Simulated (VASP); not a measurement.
# ZnS (F-43m): band edges, masses and strain

Wanted: where the band edges of ZnS lie, how heavy the carriers are and how strain moves the gap. The start is a cell from a database of measured crystal structures.

Program: VASP 6.6.1. Level of theory: PBEsol; plane waves and PAW (Zn, S), in the first sound run; inputs show where later runs differ. Results are calculated unless marked as measured.

The experiments to compare with:

For ZnS, zincblende (literature value, sample not described, 19 K), “Electronic, vibrational, and thermodynamic properties of ZnS (zincblende and rocksalt structure)” (2009, arxiv:0911.5022) quotes earlier work: band gap (direct gap E0 at Gamma) 3.85 eV [literature value at 19 K; includes electron-phonon renormalization, which the paper puts …].

This is a report of a sequence of runs, with most program output left out.

The database entry behind the starting cell differs from later determinations by our own check (about 0.1 % short), so it need not match the best structure at ambient conditions.

### Step 1. The structure

Symmetry: F-43m, No. 216, cubic system. The conventional cell has a = 5.404 Å, b = 5.404 Å, c = 5.404 Å, α = 90.00°, β = 90.00°, γ = 90.00°. Nearest to Zn lie 4 S at 2.34 Å. Nearest to S lie 4 Zn at 2.34 Å. Farther neighbours and most contacts between anions are not listed.

Structure file:

```cif
data_structure
_symmetry_space_group_name_H-M 'P 1'
_symmetry_Int_Tables_number 1
_cell_length_a 3.8212
_cell_length_b 3.8212
_cell_length_c 3.8212
_cell_angle_alpha 60.000
_cell_angle_beta 60.000
_cell_angle_gamma 60.000
_cell_volume 39.45
loop_
_atom_site_label
_atom_site_type_symbol
_atom_site_fract_x
_atom_site_fract_y
_atom_site_fract_z
_atom_site_occupancy
Zn1 Zn 0.75000 0.75000 0.75000 1
S2 S 0.00000 0.00000 0.00000 1
```

### Step 2. Relaxation of the atoms

The cell is kept as given; the atoms are relaxed first, so that no residual force shifts the band edges.

The input, INCAR:

```
SYSTEM = ZnS
PREC = Accurate
ENCUT = 400
EDIFF = 1E-06
NELM = 100
ISMEAR = 0
SIGMA = 0.02
LREAL = .FALSE.
ALGO = Normal
GGA = PS
NBANDS = 15
LORBIT = 11
LWAVE = .FALSE.
LCHARG = .FALSE.
KPAR = 4
IBRION = 2
NSW = 40
ISIF = 2
EDIFFG = -0.005
```

The input, POSCAR:

```
ZnS
1.0
    0.0000000000      2.7020000000      2.7020000000
    2.7020000000      0.0000000000      2.7020000000
    2.7020000000      2.7020000000      0.0000000000
Zn S
1 1
Direct
    0.7500000000      0.7500000000      0.7500000000
    0.0000000000      0.0000000000      0.0000000000
```

The input, KPOINTS:

```
Automatic mesh
0
Gamma
10 10 10
0 0 0
```

The projector-augmented-wave data sets are Zn and S (PBE family, release 64).

Run with:

```console
> mpirun -np 4 vasp_std
```

Wall time 9 s (4 MPI ranks of Intel Xeon Platinum 8259CL at 2.50GHz (Skylake/Cascade Lake), shared host); peak memory 0.6 GiB.

The gap is read on the k-mesh alone, so it is an upper bound where the band edges lie off the mesh. The PAW data sets were made with PBE, which is usual practice but a small mismatch for other functionals. The run keeps the 24 symmetry operations of its start, so it cannot find a distortion of lower symmetry.

The forces vanish from the start, and no atom moves.

This step gave:

```
SCF cycles                     : 12
electrons                      : 18
bands                          : 15
irreducible k-points           : 47
symmetry operations            : 24
free energy (TOTEN)            : -7.581 eV
Fermi energy                   : 2.179 eV
pressure                       : -2.027 GPa
metallic                       : no
valence top at k               : 0, 0, 0
conduction bottom at k         : 0, 0, 0
least direct gap at k          : 0, 0, 0
gap on the k-mesh              : 1.975 eV
least direct gap on the k-mesh : 1.975 eV
```

### Step 3. Bands on a dense mesh

A dense even mesh and a path are solved together, since either alone can miss a band edge.

INCAR: that of step 2 with these lines changed.

```diff
@@ -10,3 +10,3 @@
 GGA = PS
-NBANDS = 15
+NBANDS = 21
 LORBIT = 11
@@ -15,5 +15,2 @@
 KPAR = 4
-IBRION = 2
-NSW = 40
 ISIF = 2
-EDIFFG = -0.005
```

POSCAR is that of step 2.

The input, KPOINTS:

```
Automatic mesh
0
Gamma
12 12 12
0 0 0
```

The input, KPOINTS_OPT:

```
Line mode
24
Line-mode
Reciprocal
  0.00000000   0.00000000   0.00000000 GAMMA
  0.50000000   0.00000000   0.50000000 X

  0.50000000   0.00000000   0.50000000 X
  0.50000000   0.25000000   0.75000000 W

  0.50000000   0.25000000   0.75000000 W
  0.37500000   0.37500000   0.75000000 K

  0.37500000   0.37500000   0.75000000 K
  0.00000000   0.00000000   0.00000000 GAMMA

  0.00000000   0.00000000   0.00000000 GAMMA
  0.50000000   0.50000000   0.50000000 L

  0.50000000   0.50000000   0.50000000 L
  0.62500000   0.25000000   0.62500000 U

  0.62500000   0.25000000   0.62500000 U
  0.50000000   0.25000000   0.75000000 W

  0.50000000   0.25000000   0.75000000 W
  0.50000000   0.50000000   0.50000000 L

  0.50000000   0.50000000   0.50000000 L
  0.37500000   0.37500000   0.75000000 K

  0.62500000   0.25000000   0.62500000 U
  0.50000000   0.00000000   0.50000000 X
```

Run with:

```console
> mpirun -np 4 vasp_std
```

Run time: 40 s. Hardware: 4 MPI ranks; peak memory 0.76 GiB.

This step gave:

| Quantity | Value |
| --- | --- |
| bands | 21 |
| irreducible k-points | 72 |
| Fermi energy | 2.191 eV |
| pressure | -2.058 GPa |
| least gap on mesh and path | 1.975 eV |
| least direct gap on mesh and path | 1.975 eV |

Electronic bands along the path, in eV, zero at the valence-band top; v1 is the highest filled band, c1 the lowest empty one:

| point | v4 | v3 | v2 | v1 | c1 | c2 | c3 | c4 |
| --- | --- | --- | --- | --- | --- | --- | --- | --- |
| Γ | -5.87 | 0.00 | 0.00 | 0.00 | 1.98 | 6.31 | 6.31 | 6.31 |
| 0.48 of the way | -5.83 | -2.48 | -1.18 | -1.18 | 4.34 | 4.53 | 8.31 | 8.31 |
| X | -5.65 | -4.61 | -2.25 | -2.25 | 3.24 | 3.97 | 10.83 | 11.87 |
| 0.48 of the way | -5.56 | -4.62 | -2.52 | -2.50 | 4.06 | 4.71 | 9.65 | 9.94 |
| W | -5.46 | -4.64 | -2.80 | -2.76 | 5.57 | 5.99 | 7.75 | 8.09 |
| 0.52 of the way | -5.50 | -4.65 | -3.08 | -2.19 | 4.63 | 5.91 | 8.43 | 8.95 |
| K | -5.52 | -4.67 | -3.17 | -1.83 | 3.99 | 5.88 | 9.26 | 9.71 |
| 0.52 of the way | -5.84 | -3.01 | -1.62 | -0.45 | 4.30 | 6.24 | 7.00 | 7.16 |
| Γ | -5.87 | 0.00 | 0.00 | 0.00 | 1.98 | 6.31 | 6.31 | 6.31 |
| 0.48 of the way | -5.87 | -2.73 | -0.45 | -0.45 | 3.35 | 6.72 | 6.92 | 6.92 |
| L | -5.67 | -5.36 | -0.88 | -0.88 | 3.19 | 6.83 | 6.83 | 8.70 |
| 0.48 of the way | -5.61 | -5.06 | -2.11 | -1.23 | 4.29 | 6.12 | 7.76 | 8.59 |
| U | -5.52 | -4.67 | -3.17 | -1.83 | 3.99 | 5.88 | 9.26 | 9.71 |
| 0.48 of the way | -5.50 | -4.65 | -3.08 | -2.19 | 4.63 | 5.91 | 8.43 | 8.95 |
| W | -5.46 | -4.64 | -2.80 | -2.76 | 5.57 | 5.99 | 7.75 | 8.09 |
| 0.48 of the way | -5.59 | -4.92 | -2.46 | -1.53 | 4.86 | 5.80 | 7.74 | 9.01 |
| L | -5.67 | -5.36 | -0.88 | -0.88 | 3.19 | 6.83 | 6.83 | 8.70 |
| 0.48 of the way | -5.61 | -5.06 | -2.11 | -1.23 | 4.29 | 6.12 | 7.76 | 8.59 |
| K | -5.52 | -4.67 | -3.17 | -1.83 | 3.99 | 5.88 | 9.26 | 9.71 |
| jump to U | -5.52 | -4.67 | -3.17 | -1.83 | 3.99 | 5.88 | 9.26 | 9.71 |
| 0.48 of the way | -5.60 | -4.62 | -2.67 | -2.13 | 3.58 | 4.54 | 10.14 | 10.94 |
| X | -5.65 | -4.61 | -2.25 | -2.25 | 3.24 | 3.97 | 10.83 | 11.87 |

Of the projections kept (Zn, S), the largest for each band there; the rest of the weight can lie on other orbitals:

| point | v4 | v3 | v2 | v1 | c1 | c2 | c3 | c4 |
| --- | --- | --- | --- | --- | --- | --- | --- | --- |
| Γ | Zn 1.00 | S 0.75 | S 0.75 | S 0.75 | Zn 0.51 | Zn 0.98 | Zn 0.98 | Zn 0.98 |
| X | Zn 0.97 | Zn 0.72 | S 0.71 | S 0.71 | Zn 0.79 | Zn 0.80 | S 0.79 | Zn 0.59 |
| W | Zn 0.97 | Zn 0.59 | S 0.70 | S 0.57 | S 0.60 | Zn 0.53 | Zn 0.76 | Zn 0.76 |
| K | Zn 0.97 | Zn 0.60 | S 0.60 | S 0.70 | Zn 0.78 | S 0.51 | S 0.62 | Zn 0.64 |
| Γ | Zn 1.00 | S 0.75 | S 0.75 | S 0.75 | Zn 0.51 | Zn 0.98 | Zn 0.98 | Zn 0.98 |
| L | Zn 0.98 | S 0.52 | S 0.72 | S 0.72 | Zn 0.70 | Zn 0.91 | Zn 0.91 | S 0.78 |

At this level the gap is 1.98 eV. At -2.1 GPa the cell is away from the equilibrium volume of this level: left free, it would shrink.

### Step 4. Effective masses

Masses follow from the curvature at each edge; two step lengths test the parabola and the numerical noise.

The input, INCAR:

```
SYSTEM = ZnS
PREC = Accurate
ENCUT = 400
EDIFF = 1E-08
NELM = 100
ISMEAR = 0
SIGMA = 0.02
LREAL = .FALSE.
ALGO = Normal
GGA = PS
NBANDS = 15
LORBIT = 11
LWAVE = .FALSE.
LCHARG = .FALSE.
KPAR = 4
```

POSCAR is that of step 3.

The input, KPOINTS:

```
Automatic mesh
0
Gamma
10 10 10
0 0 0
```

The input, KPOINTS_OPT:

```
points round the band edges
26
Reciprocal
  0.0000000000   0.0000000000   0.0000000000 1
  0.0000000000   0.0000000000   0.0000000000 1
 -0.0000000000  -0.0034402932  -0.0034402932 1
  0.0000000000   0.0034402932   0.0034402932 1
 -0.0034402932   0.0000000000  -0.0034402932 1
  0.0034402932   0.0000000000   0.0034402932 1
 -0.0034402932  -0.0034402932   0.0000000000 1
  0.0034402932   0.0034402932   0.0000000000 1
 -0.0000000000  -0.0129010997  -0.0129010997 1
  0.0000000000   0.0129010997   0.0129010997 1
 -0.0129010997   0.0000000000  -0.0129010997 1
  0.0129010997   0.0000000000   0.0129010997 1
 -0.0129010997  -0.0129010997   0.0000000000 1
  0.0129010997   0.0129010997   0.0000000000 1
 -0.0000000000  -0.0034402932  -0.0034402932 1
  0.0000000000   0.0034402932   0.0034402932 1
 -0.0034402932   0.0000000000  -0.0034402932 1
  0.0034402932   0.0000000000   0.0034402932 1
 -0.0034402932  -0.0034402932   0.0000000000 1
  0.0034402932   0.0034402932   0.0000000000 1
 -0.0000000000  -0.0129010997  -0.0129010997 1
  0.0000000000   0.0129010997   0.0129010997 1
 -0.0129010997   0.0000000000  -0.0129010997 1
  0.0129010997   0.0000000000   0.0129010997 1
 -0.0129010997  -0.0129010997   0.0000000000 1
  0.0129010997   0.0129010997   0.0000000000 1
```

Run with:

```console
> mpirun -np 4 vasp_std
```

Wall time 13 s (4 MPI ranks); peak memory 0.65 GiB; 50 s of CPU time.

Numbers from this step:

```yaml
scf_cycles: 14
bands: 15
irreducible_k_points: 47
fermi_energy: 2.179 eV
pressure: -2.025 GPa
```

Central differences; holes have negative curvature. Effective masses along the Cartesian axes:

| edge | band from the gap | direction | step (Å⁻¹) | mass (electron masses) |
| --- | --- | --- | --- | --- |
| VBM | -1 | x | 0.008 | -0.6824 |
| VBM | -2 | x | 0.008 | -0.6817 |
| VBM | -3 | x | 0.008 | -0.1751 |
| VBM | -1 | y | 0.008 | -0.6824 |
| VBM | -2 | y | 0.008 | -0.6817 |
| VBM | -3 | y | 0.008 | -0.1751 |
| VBM | -1 | z | 0.008 | -0.6824 |
| VBM | -2 | z | 0.008 | -0.6817 |
| VBM | -3 | z | 0.008 | -0.1751 |
| VBM | -1 | x | 0.03 | -0.6833 |
| VBM | -2 | x | 0.03 | -0.6832 |
| VBM | -3 | x | 0.03 | -0.1768 |
| VBM | -1 | y | 0.03 | -0.6833 |
| VBM | -2 | y | 0.03 | -0.6832 |
| VBM | -3 | y | 0.03 | -0.1768 |
| VBM | -1 | z | 0.03 | -0.6833 |
| VBM | -2 | z | 0.03 | -0.6832 |
| VBM | -3 | z | 0.03 | -0.1768 |
| CBM | 1 | x | 0.008 | 0.1612 |
| CBM | 1 | y | 0.008 | 0.1612 |
| CBM | 1 | z | 0.008 | 0.1612 |
| CBM | 1 | x | 0.03 | 0.1627 |
| CBM | 1 | y | 0.03 | 0.1627 |
| CBM | 1 | z | 0.03 | 0.1627 |

The run ends at a pressure of -2.03 GPa.

### Step 5. Bands with spin-orbit coupling

This step: PBEsol, spin-orbit coupling; plane waves and PAW (Zn, S) (VASP 6.6.1).

Spin-orbit coupling can split and shift the band edges, more so for heavy elements, so the bands are solved again with spinors.

The input, INCAR:

```
SYSTEM = ZnS
PREC = Accurate
ENCUT = 400
EDIFF = 1E-06
NELM = 100
ISMEAR = 0
SIGMA = 0.02
LREAL = .FALSE.
ALGO = Normal
GGA = PS
LNONCOLLINEAR = .TRUE.
MAGMOM = 0 0 0 0 0 0
NBANDS = 30
GGA_COMPAT = .FALSE.
LASPH = .TRUE.
LSORBIT = .TRUE.
LORBIT = 11
LWAVE = .FALSE.
LCHARG = .FALSE.
KPAR = 4
ISIF = 2
```

POSCAR is that of step 4.

KPOINTS is that of step 4.

The input, KPOINTS_OPT:

```
Line mode
16
Line-mode
Reciprocal
  0.00000000   0.00000000   0.00000000 GAMMA
  0.50000000   0.00000000   0.50000000 X

  0.50000000   0.00000000   0.50000000 X
  0.50000000   0.25000000   0.75000000 W

  0.50000000   0.25000000   0.75000000 W
  0.37500000   0.37500000   0.75000000 K

  0.37500000   0.37500000   0.75000000 K
  0.00000000   0.00000000   0.00000000 GAMMA

  0.00000000   0.00000000   0.00000000 GAMMA
  0.50000000   0.50000000   0.50000000 L

  0.50000000   0.50000000   0.50000000 L
  0.62500000   0.25000000   0.62500000 U

  0.62500000   0.25000000   0.62500000 U
  0.50000000   0.25000000   0.75000000 W

  0.50000000   0.25000000   0.75000000 W
  0.50000000   0.50000000   0.50000000 L

  0.50000000   0.50000000   0.50000000 L
  0.37500000   0.37500000   0.75000000 K

  0.62500000   0.25000000   0.62500000 U
  0.50000000   0.00000000   0.50000000 X
```

Run with:

```console
> mpirun -np 4 vasp_ncl
```

It took 2 min on 4 MPI ranks; peak memory 1.4 GiB; 8.1 min of CPU time.

LASPH is on here and off in scalar runs of this session, so a comparison with those holds both changes.

This step gave:

| Quantity | Value |
| --- | --- |
| SCF cycles | 12 |
| bands | 30 |
| irreducible k-points | 73 |
| free energy (TOTEN) | -7.587 eV |
| Fermi energy | 2.180 eV |
| pressure | -2.043 GPa |
| least gap on mesh and path | 1.956 eV |
| least direct gap on mesh and path | 1.956 eV |

The spin moment in the PAW sphere vanishes on all atoms.

On-site spin-orbit energy by atom:

| atom | on-site spin-orbit energy (eV) |
| --- | --- |
| Zn1 | -0.0084 |
| S2 | -0.0018 |

Electronic bands along the path, in eV, zero at the valence-band top; v1 is the highest filled band, c1 the lowest empty one:

| point | v4 | v3 | v2 | v1 | c1 | c2 | c3 | c4 |
| --- | --- | --- | --- | --- | --- | --- | --- | --- |
| Γ | 0.00 | 0.00 | 0.00 | 0.00 | 1.96 | 1.96 | 6.18 | 6.18 |
| 0.47 of the way | -1.17 | -1.17 | -1.15 | -1.15 | 4.30 | 4.30 | 4.55 | 4.55 |
| X | -2.28 | -2.28 | -2.26 | -2.26 | 3.22 | 3.22 | 3.95 | 3.95 |
| 0.47 of the way | -2.54 | -2.53 | -2.50 | -2.50 | 3.99 | 4.01 | 4.65 | 4.66 |
| W | -2.84 | -2.81 | -2.79 | -2.77 | 5.55 | 5.55 | 5.96 | 5.99 |
| 0.53 of the way | -3.11 | -3.09 | -2.21 | -2.19 | 4.58 | 4.59 | 5.88 | 5.90 |
| K | -3.19 | -3.18 | -1.86 | -1.85 | 3.97 | 3.97 | 5.85 | 5.87 |
| 0.53 of the way | -1.58 | -1.58 | -0.46 | -0.44 | 4.23 | 4.24 | 6.16 | 6.21 |
| Γ | 0.00 | 0.00 | 0.00 | 0.00 | 1.96 | 1.96 | 6.18 | 6.18 |
| 0.47 of the way | -0.47 | -0.47 | -0.44 | -0.42 | 3.32 | 3.32 | 6.64 | 6.64 |
| L | -0.92 | -0.92 | -0.88 | -0.88 | 3.17 | 3.17 | 6.78 | 6.78 |
| 0.47 of the way | -2.09 | -2.08 | -1.24 | -1.23 | 4.25 | 4.25 | 6.09 | 6.11 |
| U | -3.19 | -3.18 | -1.86 | -1.85 | 3.97 | 3.97 | 5.85 | 5.87 |
| 0.47 of the way | -3.11 | -3.09 | -2.21 | -2.19 | 4.58 | 4.59 | 5.88 | 5.90 |
| W | -2.84 | -2.81 | -2.79 | -2.77 | 5.55 | 5.55 | 5.96 | 5.99 |
| 0.53 of the way | -2.29 | -2.28 | -1.44 | -1.42 | 4.63 | 4.64 | 5.84 | 5.86 |
| L | -0.92 | -0.92 | -0.88 | -0.88 | 3.17 | 3.17 | 6.78 | 6.78 |
| 0.47 of the way | -2.09 | -2.08 | -1.24 | -1.23 | 4.25 | 4.25 | 6.09 | 6.11 |
| K | -3.19 | -3.18 | -1.86 | -1.85 | 3.97 | 3.97 | 5.85 | 5.87 |
| jump to U | -3.19 | -3.18 | -1.86 | -1.85 | 3.97 | 3.97 | 5.85 | 5.87 |
| 0.47 of the way | -2.71 | -2.69 | -2.15 | -2.14 | 3.57 | 3.57 | 4.55 | 4.55 |
| X | -2.28 | -2.28 | -2.26 | -2.26 | 3.22 | 3.22 | 3.95 | 3.95 |

Of the projections kept (Zn, S), the largest for each band there; the rest of the weight can lie on other orbitals:

| point | v4 | v3 | v2 | v1 | c1 | c2 | c3 | c4 |
| --- | --- | --- | --- | --- | --- | --- | --- | --- |
| Γ | S 0.75 | S 0.75 | S 0.75 | S 0.75 | Zn 0.51 | Zn 0.51 | Zn 0.98 | Zn 0.98 |
| X | S 0.71 | S 0.71 | S 0.71 | S 0.71 | Zn 0.79 | Zn 0.79 | Zn 0.80 | Zn 0.80 |
| W | S 0.70 | S 0.71 | S 0.59 | S 0.56 | S 0.60 | S 0.60 | Zn 0.53 | Zn 0.53 |
| K | S 0.61 | S 0.60 | S 0.70 | S 0.70 | Zn 0.78 | Zn 0.78 | S 0.51 | S 0.51 |
| Γ | S 0.75 | S 0.75 | S 0.75 | S 0.75 | Zn 0.51 | Zn 0.51 | Zn 0.98 | Zn 0.98 |
| L | S 0.71 | S 0.71 | S 0.73 | S 0.73 | Zn 0.70 | Zn 0.70 | Zn 0.91 | Zn 0.91 |

### Step 6. Effective masses with spin-orbit coupling

The masses are taken again with the coupling, at the edges of the step before.

INCAR: that of step 5 with these lines changed.

```diff
@@ -3,3 +3,3 @@
 ENCUT = 400
-EDIFF = 1E-06
+EDIFF = 1E-08
 NELM = 100
@@ -20,2 +20 @@
 KPAR = 4
-ISIF = 2
```

POSCAR is that of step 5.

KPOINTS is that of step 5.

The input, KPOINTS_OPT:

```
points round the band edges
26
Reciprocal
  0.0000000000   0.0000000000   0.0000000000 1
  0.0000000000   0.0000000000   0.0000000000 1
 -0.0000000000  -0.0034402932  -0.0034402932 1
  0.0000000000   0.0034402932   0.0034402932 1
 -0.0034402932   0.0000000000  -0.0034402932 1
  0.0034402932   0.0000000000   0.0034402932 1
 -0.0034402932  -0.0034402932   0.0000000000 1
  0.0034402932   0.0034402932   0.0000000000 1
 -0.0000000000  -0.0129010997  -0.0129010997 1
  0.0000000000   0.0129010997   0.0129010997 1
 -0.0129010997   0.0000000000  -0.0129010997 1
  0.0129010997   0.0000000000   0.0129010997 1
 -0.0129010997  -0.0129010997   0.0000000000 1
  0.0129010997   0.0129010997   0.0000000000 1
 -0.0000000000  -0.0034402932  -0.0034402932 1
  0.0000000000   0.0034402932   0.0034402932 1
 -0.0034402932   0.0000000000  -0.0034402932 1
  0.0034402932   0.0000000000   0.0034402932 1
 -0.0034402932  -0.0034402932   0.0000000000 1
  0.0034402932   0.0034402932   0.0000000000 1
 -0.0000000000  -0.0129010997  -0.0129010997 1
  0.0000000000   0.0129010997   0.0129010997 1
 -0.0129010997   0.0000000000  -0.0129010997 1
  0.0129010997   0.0000000000   0.0129010997 1
 -0.0129010997  -0.0129010997   0.0000000000 1
  0.0129010997   0.0129010997   0.0000000000 1
```

Run with:

```console
> mpirun -np 4 vasp_ncl
```

Elapsed: 78 s, on 4 MPI ranks; peak memory 1.3 GiB; 5.2 min of CPU time.

This step gave:

```
SCF cycles   : 15
Fermi energy : 2.18 eV
pressure     : -2.052 GPa
```

The spin moment in the PAW sphere vanishes on all atoms.

On-site spin-orbit energy by atom:

| atom | on-site spin-orbit energy (eV) |
| --- | --- |
| Zn1 | -0.0084 |
| S2 | -0.0018 |

Central differences; holes have negative curvature. Effective masses along the Cartesian axes:

| edge | band from the gap | direction | step (Å⁻¹) | mass (electron masses) |
| --- | --- | --- | --- | --- |
| VBM | -1 | x | 0.008 | -0.7433 |
| VBM | -2 | x | 0.008 | -0.7432 |
| VBM | -3 | x | 0.008 | -0.2227 |
| VBM | -4 | x | 0.008 | -0.2227 |
| VBM | -1 | y | 0.008 | -0.7433 |
| VBM | -2 | y | 0.008 | -0.7432 |
| VBM | -3 | y | 0.008 | -0.2227 |
| VBM | -4 | y | 0.008 | -0.2227 |
| VBM | -1 | z | 0.008 | -0.7432 |
| VBM | -2 | z | 0.008 | -0.7431 |
| VBM | -3 | z | 0.008 | -0.2227 |
| VBM | -4 | z | 0.008 | -0.2227 |
| VBM | -1 | x | 0.03 | -0.6776 |
| VBM | -2 | x | 0.03 | -0.6776 |
| VBM | -3 | x | 0.03 | -0.2442 |
| VBM | -4 | x | 0.03 | -0.2442 |
| VBM | -1 | y | 0.03 | -0.6776 |
| VBM | -2 | y | 0.03 | -0.6776 |
| VBM | -3 | y | 0.03 | -0.2442 |
| VBM | -4 | y | 0.03 | -0.2442 |
| VBM | -1 | z | 0.03 | -0.6776 |
| VBM | -2 | z | 0.03 | -0.6776 |
| VBM | -3 | z | 0.03 | -0.2442 |
| VBM | -4 | z | 0.03 | -0.2442 |
| CBM | 1 | x | 0.008 | 0.1612 |
| CBM | 2 | x | 0.008 | 0.1612 |
| CBM | 1 | y | 0.008 | 0.1612 |
| CBM | 2 | y | 0.008 | 0.1612 |
| CBM | 1 | z | 0.008 | 0.1612 |
| CBM | 2 | z | 0.008 | 0.1612 |
| CBM | 1 | x | 0.03 | 0.1627 |
| CBM | 2 | x | 0.03 | 0.1627 |
| CBM | 1 | y | 0.03 | 0.1627 |
| CBM | 2 | y | 0.03 | 0.1627 |
| CBM | 1 | z | 0.03 | 0.1627 |
| CBM | 2 | z | 0.03 | 0.1627 |

(Continued in part 2 of 3.)

[Lines on the potential files, build, host, timing and source positions are cut from VASP's logs without a mark.]

[Logs are printed without paths, hosts, clocks, repeated set-up lines and the standing remarks that a program may print on its own settings, such as how far it seeks lower states.]

[Hosts, paths, dates, database ids (printed as entryN), source tags and the programs' standing remarks are cut or masked in the printed files.]

[In band tables of VASP the shares of atoms and orbitals are scaled to a sum of 1 inside the atoms' spheres.]
